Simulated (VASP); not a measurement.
# TbSe (Fm-3m) in VASP: notebook

One crystal, TbSe, is run at these levels: LDA; tasks: equation of state.

Program: VASP 6.6.1. These are calculated values, not measurements. Logs are shortened: lines on timing, memory, paths and dates and some standing lists are left out, and cuts for length are marked.

## 1. The undisturbed crystal

Symmetry: Fm-3m, No. 225, cubic system. Conventional cell: a = 5.741 Å, b = 5.741 Å, c = 5.741 Å, α = 90.00°, β = 90.00°, γ = 90.00°. Tb (site symmetry m-3m) has 6 Se at 2.87 Å as nearest neighbours. Around Se (site symmetry m-3m) lie 6 Tb at 2.87 Å.

## 2. Equation of state, LDA, collinear spin, ferromagnetic start, 22.94 Å³/atom

File INCAR:

```
SYSTEM = TbSe
ADDGRID = .False.
ALGO = Normal
EDIFF = 1E-8
ENCUT = 900
GGA = CA
ISIF = 2
ISMEAR = 0
ISPIN = 2
LASPH = .True.
LCHARG = .False.
LMAXMIX = 6
LORBIT = 11
LREAL = .False.
LWAVE = .False.
MAGMOM = 6 0
NELM = 100
PREC = Accurate
SIGMA = 0.02
```

File KPOINTS:

```
k-points
0
Gamma
  8 8 8
  0 0 0
```

File POSCAR:

```
TbSe
1.0
    0.0000000000      2.8415030680      2.8415030680
    2.8415030680      0.0000000000      2.8415030680
    2.8415030680      2.8415030680      0.0000000000
Tb Se
1 1
Direct
    0.0000000000      0.0000000000      0.0000000000
    0.5000000000      0.5000000000      0.5000000000
```

Potentials or basis: VASP PAW PBE potentials, release 64 (Tb, Se).

The run is started by

```console
$ cat potpaw_PBE.64/Tb/POTCAR potpaw_PBE.64/Se/POTCAR > POTCAR
$ mpirun -np 1 vasp_std > vasp.out
```

OUTCAR:

```text
SYSTEM = TbSe
   EDIFF = 1E-8
   ENCUT = 900
   GGA = CA
   ISIF = 2
   ISMEAR = 0
   ISPIN = 2
   LASPH = .True.
   LORBIT = 11
   LREAL = .False.
   NELM = 100
   PREC = Accurate

 ion  position               nearest neighbor table
   1  0.000  0.000  0.000-   2 2.84   2 2.84   2 2.84   2 2.84   2 2.84   2 2.84
   2  0.500  0.500  0.500-   1 2.84   1 2.84   1 2.84   1 2.84   1 2.84   1 2.84

  LATTYP: Found a face centered cubic cell.
 ALAT       =     5.6830061360

  Lattice vectors:

 A1 = (   0.0000000000,   2.8415030680,   2.8415030680)
 A2 = (   2.8415030680,   0.0000000000,   2.8415030680)
 A3 = (   2.8415030680,   2.8415030680,   0.0000000000)

Analysis of symmetry for initial positions (statically):
=====================================================================
 Subroutine PRICEL returns:
 Original cell was already a primitive cell.

 Routine SETGRP: Setting up the symmetry group for a
 face centered cubic supercell.

 Subroutine GETGRP returns: Found 48 space group operations
 (whereof 48 operations were pure point group operations)
 out of a pool of 48 trial point group operations.

The static configuration has the point symmetry O_h .

Analysis of symmetry for dynamics (positions and initial velocities):
=====================================================================
 Subroutine PRICEL returns:
 Original cell was already a primitive cell.

 Routine SETGRP: Setting up the symmetry group for a
 face centered cubic supercell.

 Subroutine GETGRP returns: Found 48 space group operations
 (whereof 48 operations were pure point group operations)
 out of a pool of 48 trial point group operations.

The dynamic configuration has the point symmetry O_h .

Analysis of structural, dynamic, and magnetic symmetry:
=====================================================================
 Subroutine PRICEL returns:
 Original cell was already a primitive cell.

 Routine SETGRP: Setting up the symmetry group for a
 face centered cubic supercell.

 Subroutine GETGRP returns: Found 48 space group operations
 (whereof 48 operations were pure point group operations)
 out of a pool of 48 trial point group operations.

The overall configuration has the point symmetry O_h .

 Subroutine INISYM returns: Found 48 space group operations
 (whereof 48 operations are pure point group operations),
 and found     1 'primitive' translations

[... 111 lines left out ...]
   IALGO  =     38    algorithm
   IMIX   =      4    mixing-type and parameters
     AMIX     =   0.40;   BMIX     =  1.00
     AMIX_MAG =   1.60;   BMIX_MAG =  1.00
  volume/ion in A,a.u.               =      22.94       154.82
  Fermi-wavevector in a.u.,A,eV,Ry     =   1.337098  2.526750 24.324933  1.787832
  Thomas-Fermi vector in A             =   2.465674
   LORBIT       =     11    0 simple, 1 ext, 2 COOP (PROOUT), +10 PAW based schemes
   GGA     = CA    functional components
   LHFCALC =     F    Hartree Fock is set to
   AEXX    =    0.0000 exact exchange contribution
   IVDW    =     0    specifies the selected vdW correction
   LEPSILON=     F    determine dielectric tensor
   LRPA    =     F    only Hartree local field effects (RPA)
 spin polarized calculation
 Gauss-broadening in eV      SIGMA  =   0.02
  energy-cutoff  :      900.00
  volume of cell :       45.89
 maximum number of plane-waves:      2838
   NGX = 19   NGY = 19   NGZ = 19

 number of electron      25.0000002 magnetization       5.5294617

 Free energy of the ion-electron system (eV)
  ---------------------------------------------------
  ext. energy  EPLUGINS =         0.00000000
  ---------------------------------------------------
  free energy    TOTEN  =       -17.84459526 eV

  energy without entropy =      -17.84065723  energy(sigma->0) =      -17.84262624

 E-fermi :   5.2170     XC(G=0): -10.9966

 val. band max:        5.2164075231   @ k =  -0.3750   0.2500   0.0000
 cond. band min:       5.2170665905   @ k =  -0.2500   0.1250   0.0000
 fundamental gap:      0.0006590674
 Fermi energy:         5.2170144122

 spin component 1

 k-point     1 :       0.0000    0.0000    0.0000
  band No.  band energies     occupation
      1     -40.6514      1.00000
      2     -17.4656      1.00000
      3     -17.4656      1.00000
      4     -17.4656      1.00000
      5      -9.6117      1.00000
      6       0.9419      1.00000
[... 517 lines left out ...]
     18       8.8085      0.00000
     19       9.6597      0.00000

 [... further k-points ...]

 spin component 2

 k-point     1 :       0.0000    0.0000    0.0000
  band No.  band energies     occupation
      1     -38.3979      1.00000
      2     -15.8377      1.00000
      3     -15.8377      1.00000
      4     -15.8377      1.00000
      5      -9.5917      1.00000
      6       2.4149      1.00000
[... 517 lines left out ...]
     18       9.4070      0.00000
     19      10.1514      0.00000

 [... further k-points ...]
[... 5 lines left out ...]
  --------------------------------------------------------------------------------------
  -------------------------------------------------------------------------------------
  Total       -0.1704764     -0.1704764     -0.1704764     -0.0000000      0.0000000      0.0000000
  in kB       -5.9525153     -5.9525153     -5.9525153     -0.0000000      0.0000000      0.0000000
  external PRESSURE =      -5.9525153 kB  Pullay stress =       0.0000000 kB

 VOLUME and BASIS-vectors are now :
 -----------------------------------------------------------------------------
  energy-cutoff  :      900.00
  volume of cell :       45.89
      direct lattice vectors                 reciprocal lattice vectors
     0.000000000  2.841503068  2.841503068    -0.175963210  0.175963210  0.175963210
     2.841503068  0.000000000  2.841503068     0.175963210 -0.175963210  0.175963210
     2.841503068  2.841503068  0.000000000     0.175963210  0.175963210 -0.175963210

 POSITION                                       TOTAL-FORCE (eV/Angst)
 -----------------------------------------------------------------------------------
      0.00000      0.00000      0.00000         0.000000     -0.000000      0.000000
      2.84150      2.84150      2.84150        -0.000000      0.000000     -0.000000
 -----------------------------------------------------------------------------------
    total drift:                                0.000000     -0.000000     -0.000000

  FREE ENERGIE OF THE ION-ELECTRON SYSTEM (eV)
  ---------------------------------------------------
  free  energy   TOTEN  =       -17.8445952558 eV

  energy  without entropy=      -17.8406572341  energy(sigma->0) =      -17.84262624

 total charge

# of ion       s       p       d       f       tot
--------------------------------------------------
    1        2.021   5.627   0.512   8.225  16.384
    2        1.438   2.487   0.044   0.000   3.968
--------------------------------------------------
tot          3.459   8.113   0.556   8.225  20.353

 magnetization (x)

# of ion       s       p       d       f       tot
--------------------------------------------------
    1       -0.004  -0.046   0.015   5.554   5.519
    2       -0.002  -0.011  -0.006   0.000  -0.019
--------------------------------------------------
tot         -0.006  -0.057   0.009   5.554   5.500
```

stdout:

```text
POSCAR found type information on POSCAR TbSe
 POSCAR found :  2 types and       2 ions
 scaLAPACK will be used
 -----------------------------------------------------------------------------
|                                                                             |
|                                                                             |
|     You enforced a specific xc type in the INCAR file but a different       |
|     I HOPE YOU KNOW WHAT YOU ARE DOING!                                     |
|                                                                             |
 -----------------------------------------------------------------------------

 LDA part: xc-table for (Slater(with rela. corr.)+CA(PZ))
 , standard interpolation
 POSCAR, INCAR and KPOINTS ok, starting setup
 FFT: planning ... GRIDC
 FFT: planning ... GRID_SOFT
 FFT: planning ... GRID
 WAVECAR not read
 entering main loop
```

It took 3.7 min on 1 thread of Intel Xeon 6975P-C (Granite Rapids), shared host; peak memory 0.31 GiB.

What came out:

| Property | Result |
| --- | --- |
| Free energy | -17.8446 eV |
| Pressure | -0.6 GPa |
| Band gap on the k mesh | none (metal or under the smearing width) |
| Net moment | 5.53 μB per cell |
| Site moments | Tb +5.52; Se -0.02 μB |
| Valence electrons inside the program's atomic spheres | Tb 16.38; Se 3.97 |

Caveat: the magnetic or orbital state may not be the lowest; the PAW data sets were made with another functional, which shifts forces and pressure a little; spin-orbit coupling is left out, which moves the levels of the heavy elements; without U or exact exchange the f levels are misplaced, which can shift volumes.

## 3. Equation of state, LDA, collinear spin, ferromagnetic start, 22.94 Å³/atom

Changes to INCAR since step 2:

```diff
@@ -3,4 +3,4 @@
 ALGO = Normal
-EDIFF = 1E-8
-ENCUT = 900
+EDIFF = 1E-6
+ENCUT = 220
 GGA = CA
@@ -18,2 +18,2 @@
 PREC = Accurate
-SIGMA = 0.02
+SIGMA = 0.05
```

File KPOINTS:

```
k-points
0
Gamma
  2 2 2
  0 0 0
```

POSCAR is that of step 2.

Potentials or basis: VASP PAW PBE potentials, release 64 (Tb, Se).

The run is started by

```console
$ cat potpaw_PBE.64/Tb/POTCAR potpaw_PBE.64/Se/POTCAR > POTCAR
$ mpirun -np 1 vasp_std > vasp.out
```

Wall time 5.1 s (1 thread of Intel Xeon 6975P-C (Granite Rapids), shared host); peak memory 0.12 GiB.

The run converged, but a check on its numbers failed (symmetry, net force, bounds or a known fault of this set-up), so they aren't taken as properties of the crystal.

Caveat: the k mesh is coarse (spacing up to 0.96 Å⁻¹), so the values aren't converged; the cutoff lies under the usual one of these potentials, so the numbers hold a large basis-set error; the magnetic or orbital state may not be the lowest; the PAW data sets were made with another functional, which shifts forces and pressure a little; spin-orbit coupling is left out, which moves the levels of the heavy elements; without U or exact exchange the f levels are misplaced, which can shift volumes.

## 4. Equation of state, LDA, collinear spin, ferromagnetic start, 24.36 Å³/atom

INCAR is that of step 3.

KPOINTS is that of step 3.

File POSCAR:

```
TbSe
1.0
    0.0000000000      2.8989226405      2.8989226405
    2.8989226405      0.0000000000      2.8989226405
    2.8989226405      2.8989226405      0.0000000000
Tb Se
1 1
Direct
    0.0000000000      0.0000000000      0.0000000000
    0.5000000000      0.5000000000      0.5000000000
```

The run is started by

```console
$ cat potpaw_PBE.64/Tb/POTCAR potpaw_PBE.64/Se/POTCAR > POTCAR
$ mpirun -np 1 vasp_std > vasp.out
```

Run time: 3.8 s. Hardware: 1 thread of Intel Xeon 6975P-C (Granite Rapids), shared host; peak memory 0.12 GiB.

The run converged, but a check on its numbers failed (symmetry, net force, bounds or a known fault of this set-up), so they aren't taken as properties of the crystal.

Caveat: the k mesh is coarse (spacing up to 0.94 Å⁻¹), so the values aren't converged; the cutoff lies under the usual one of these potentials, so the numbers hold a large basis-set error; the magnetic or orbital state may not be the lowest; the PAW data sets were made with another functional, which shifts forces and pressure a little; spin-orbit coupling is left out, which moves the levels of the heavy elements; without U or exact exchange the f levels are misplaced, which can shift volumes.

## 5. Equation of state, LDA, collinear spin, ferromagnetic start, 22.94 Å³/atom

Changes to INCAR since step 4:

```diff
@@ -4,3 +4,3 @@
 EDIFF = 1E-6
-ENCUT = 220
+ENCUT = 340
 GGA = CA
```

KPOINTS is that of step 4.

File POSCAR:

```
TbSe
1.0
    0.0000000000      2.8415030680      2.8415030680
    2.8415030680      0.0000000000      2.8415030680
    2.8415030680      2.8415030680      0.0000000000
Tb Se
1 1
Direct
    0.0000000000      0.0000000000      0.0000000000
    0.5000000000      0.5000000000      0.5000000000
```

The run is started by

```console
$ cat potpaw_PBE.64/Tb/POTCAR potpaw_PBE.64/Se/POTCAR > POTCAR
$ mpirun -np 1 vasp_std > vasp.out
```

Wall time 7.5 s (1 thread of Intel Xeon 6975P-C (Granite Rapids), shared host); peak memory 0.14 GiB.

The run converged, but some of its settings lie outside the range that counts as converged, so its numbers aren't taken as properties of the crystal.

What came out:

```yaml
Free_energy: -17.6117 eV
Band_gap_on_the_k_mesh: none (metal or under the smearing width)
Net_moment: 5.75 μB per cell
Site_moments: Tb +5.59; Se +0.05 μB
Valence_electrons_inside_the_program's_atomic_spheres: Tb 16.32; Se 4.02
```

Caveat: the k mesh is coarse (spacing up to 0.96 Å⁻¹), so the values aren't converged; the cutoff is under 1.25 times the usual one of these potentials, so pressure, stress and relaxed cells hold a basis-set (Pulay) error; the magnetic or orbital state may not be the lowest; the PAW data sets were made with another functional, which shifts forces and pressure a little; spin-orbit coupling is left out, which moves the levels of the heavy elements; without U or exact exchange the f levels are misplaced, which can shift volumes.

## 6. Equation of state, LDA, collinear spin, ferromagnetic start, 24.36 Å³/atom

INCAR is that of step 5.

KPOINTS is that of step 5.

File POSCAR:

```
TbSe
1.0
    0.0000000000      2.8989226405      2.8989226405
    2.8989226405      0.0000000000      2.8989226405
    2.8989226405      2.8989226405      0.0000000000
Tb Se
1 1
Direct
    0.0000000000      0.0000000000      0.0000000000
    0.5000000000      0.5000000000      0.5000000000
```

Potentials or basis: VASP PAW PBE potentials, release 64 (Tb, Se).

The run is started by

```console
$ cat potpaw_PBE.64/Tb/POTCAR potpaw_PBE.64/Se/POTCAR > POTCAR
$ mpirun -np 1 vasp_std > vasp.out
```

It took 17 s on 1 thread of Intel Xeon 6975P-C (Granite Rapids), shared host; peak memory 0.15 GiB.

The run converged, but some of its settings lie outside the range that counts as converged, so its numbers aren't taken as properties of the crystal.

What came out:

```
Free energy                                           : -17.5961 eV
Band gap on the k mesh                                : none (metal or under the smearing width)
Net moment                                            : 5.75 μB per cell
Site moments                                          : Tb +5.60; Se +0.04 μB
Valence electrons inside the program's atomic spheres : Tb 16.29; Se 3.98
```

Caveat: the k mesh is coarse (spacing up to 0.94 Å⁻¹), so the values aren't converged; the cutoff is under 1.25 times the usual one of these potentials, so pressure, stress and relaxed cells hold a basis-set (Pulay) error; the magnetic or orbital state may not be the lowest; the PAW data sets were made with another functional, which shifts forces and pressure a little; spin-orbit coupling is left out, which moves the levels of the heavy elements; without U or exact exchange the f levels are misplaced, which can shift volumes.

## 7. Equation of state, LDA, collinear spin, ferromagnetic start, 22.94 Å³/atom

Changes to INCAR since step 6:

```diff
@@ -4,3 +4,3 @@
 EDIFF = 1E-6
-ENCUT = 340
+ENCUT = 400
 GGA = CA
```

KPOINTS is that of step 6.

File POSCAR:

```
TbSe
1.0
    0.0000000000      2.8415030680      2.8415030680
    2.8415030680      0.0000000000      2.8415030680
    2.8415030680      2.8415030680      0.0000000000
Tb Se
1 1
Direct
    0.0000000000      0.0000000000      0.0000000000
    0.5000000000      0.5000000000      0.5000000000
```

The run is started by

```console
$ cat potpaw_PBE.64/Tb/POTCAR potpaw_PBE.64/Se/POTCAR > POTCAR
$ mpirun -np 1 vasp_std > vasp.out
```

Run time: 20 s. Hardware: 1 thread of Intel Xeon 6975P-C (Granite Rapids), shared host; peak memory 0.16 GiB.

The run converged, but some of its settings lie outside the range that counts as converged, so its numbers aren't taken as properties of the crystal.

Results:

```yaml
Free_energy: -17.6388 eV
Pressure: 1.2 GPa
Band_gap_on_the_k_mesh: none (metal or under the smearing width)
Net_moment: 5.75 μB per cell
Site_moments: Tb +5.59; Se +0.05 μB
Valence_electrons_inside_the_program's_atomic_spheres: Tb 16.33; Se 4.02
```

Caveat: the k mesh is coarse (spacing up to 0.96 Å⁻¹), so the values aren't converged; the cutoff is under 1.25 times the usual one of these potentials, so pressure, stress and relaxed cells hold a basis-set (Pulay) error; the magnetic or orbital state may not be the lowest; the PAW data sets were made with another functional, which shifts forces and pressure a little; spin-orbit coupling is left out, which moves the levels of the heavy elements; without U or exact exchange the f levels are misplaced, which can shift volumes.

## 8. Equation of state, LDA, collinear spin, ferromagnetic start, 24.36 Å³/atom

INCAR is that of step 7.

KPOINTS is that of step 7.

File POSCAR:

```
TbSe
1.0
    0.0000000000      2.8989226405      2.8989226405
    2.8989226405      0.0000000000      2.8989226405
    2.8989226405      2.8989226405      0.0000000000
Tb Se
1 1
Direct
    0.0000000000      0.0000000000      0.0000000000
    0.5000000000      0.5000000000      0.5000000000
```

The run is started by

```console
$ cat potpaw_PBE.64/Tb/POTCAR potpaw_PBE.64/Se/POTCAR > POTCAR
$ mpirun -np 1 vasp_std > vasp.out
```

Run time: 22 s. Hardware: 1 thread of Intel Xeon 6975P-C (Granite Rapids), shared host; peak memory 0.16 GiB.

These settings aren't checked as converged: the numbers below hold their error.

Results:

```yaml
Free_energy: -17.6232 eV
Pressure: -4.0 GPa
Band_gap_on_the_k_mesh: none (metal or under the smearing width)
Net_moment: 5.75 μB per cell
Site_moments: Tb +5.59; Se +0.04 μB
Valence_electrons_inside_the_program's_atomic_spheres: Tb 16.29; Se 3.98
```

Caveat: the k mesh is coarse (spacing up to 0.94 Å⁻¹), so the values aren't converged; the cutoff is under 1.25 times the usual one of these potentials, so pressure, stress and relaxed cells hold a basis-set (Pulay) error; the magnetic or orbital state may not be the lowest; the PAW data sets were made with another functional, which shifts forces and pressure a little; spin-orbit coupling is left out, which moves the levels of the heavy elements; without U or exact exchange the f levels are misplaced, which can shift volumes.

## 9. Equation of state, LDA, collinear spin, ferromagnetic start, 22.94 Å³/atom

Changes to INCAR since step 8:

```diff
@@ -4,3 +4,3 @@
 EDIFF = 1E-6
-ENCUT = 400
+ENCUT = 460
 GGA = CA
```

KPOINTS is that of step 8.

File POSCAR:

```
TbSe
1.0
    0.0000000000      2.8415030680      2.8415030680
    2.8415030680      0.0000000000      2.8415030680
    2.8415030680      2.8415030680      0.0000000000
Tb Se
1 1
Direct
    0.0000000000      0.0000000000      0.0000000000
    0.5000000000      0.5000000000      0.5000000000
```

Potentials or basis: VASP PAW PBE potentials, release 64 (Tb, Se).

The run is started by

```console
$ cat potpaw_PBE.64/Tb/POTCAR potpaw_PBE.64/Se/POTCAR > POTCAR
$ mpirun -np 1 vasp_std > vasp.out
```

It took 21 s on 1 thread of Intel Xeon 6975P-C (Granite Rapids), shared host; peak memory 0.16 GiB.

The run converged, but some of its settings lie outside the range that counts as converged, so its numbers aren't taken as properties of the crystal.

What came out:

- Free energy: -17.6504 eV
- Pressure: 1.6 GPa
- Band gap on the k mesh: none (metal or under the smearing width)
- Net moment: 5.75 μB per cell
- Site moments: Tb +5.60; Se +0.05 μB
- Valence electrons inside the program's atomic spheres: Tb 16.34; Se 4.02

Caveat: the k mesh is coarse (spacing up to 0.96 Å⁻¹), so the values aren't converged; the magnetic or orbital state may not be the lowest; the PAW data sets were made with another functional, which shifts forces and pressure a little; spin-orbit coupling is left out, which moves the levels of the heavy elements; without U or exact exchange the f levels are misplaced, which can shift volumes.

(Part 1 of 8 ends here.)
